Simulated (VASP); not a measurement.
Wanted: the native input for a VASP 6.6.1 run.

```
Task                   : single point
Functional             : PBE
Potentials or basis    : VASP PAW PBE potentials, release 64 (Cl, Ga_d)
Cutoff                 : 520 eV
k mesh                 : 3 × 3 × 3
Occupations            : fermi-dirac, width 0.1 eV
Spin                   : no spin polarisation
Dipole correction      : no
Further INCAR settings : ALGO = Normal; EDIFF = 1e-06; NBANDS = 36
```

The structure of GaCl6 (a cell with a defect) lies in POSCAR:

```
GaCl6
1.0
    0.0000000000      6.7984900000      0.0000000000
    5.9247520000     -3.3992450000      0.0000000000
   -1.8456880000      3.3992450000     -5.6787080000
Cl Ga
6 1
Direct
    0.7695950756      0.0240271301      0.0172590315
    0.2873535726      0.1284024019      0.0487690158
    0.3701587301      0.2705721891      0.5722278730
    0.7927365100      0.8397403275      0.4919830356
    0.1653189169      0.6492753501      0.2470257319
    0.6211156094      0.0396218644      0.5400429112
    0.3930652963      0.0102736976      1.2167311649
```

These files were run (other wordings do the same):

INCAR

```
SYSTEM = GaCl6
  PREC = Accurate
  ENCUT = 520
  EDIFF = 1E-6
  ISMEAR = -1
  SIGMA = 0.1
  LREAL = .False.
  LASPH = .True.
  NELM = 80
  ALGO = Normal
  ISIF = 2
  LWAVE = .False.
  LCHARG = .True.
  GGA = PE
  LELF = .True.
  LVHAR = .True.
  NBANDS = 36
```

KPOINTS

```
regular mesh
0
Gamma
  3 3 3
  0 0 0
```

Potentials or basis: VASP PAW PBE potentials, release 64 (Cl, Ga_d).

Launch:

```sh
$ cat potpaw_PBE.64/Cl/POTCAR potpaw_PBE.64/Ga_d/POTCAR > POTCAR
$ mpirun -np 1 vasp_std > vasp.out
```

Results of the run:

The pressure is 1.2 GPa, the largest force is 0.199 eV/Å and the band gap on the k mesh is none (metal or under the smearing width).

Caveat: the k mesh is coarse (spacing up to 0.38 Å⁻¹), so the values aren't converged; an odd number of electrons without spin polarisation forces a metal; a magnetic or distorted state may lie lower.

It took 3.3 min on 1 thread of AMD EPYC 7R43 64-Core Processor (Zen 3) (shared host), peak memory 0.37 GiB.
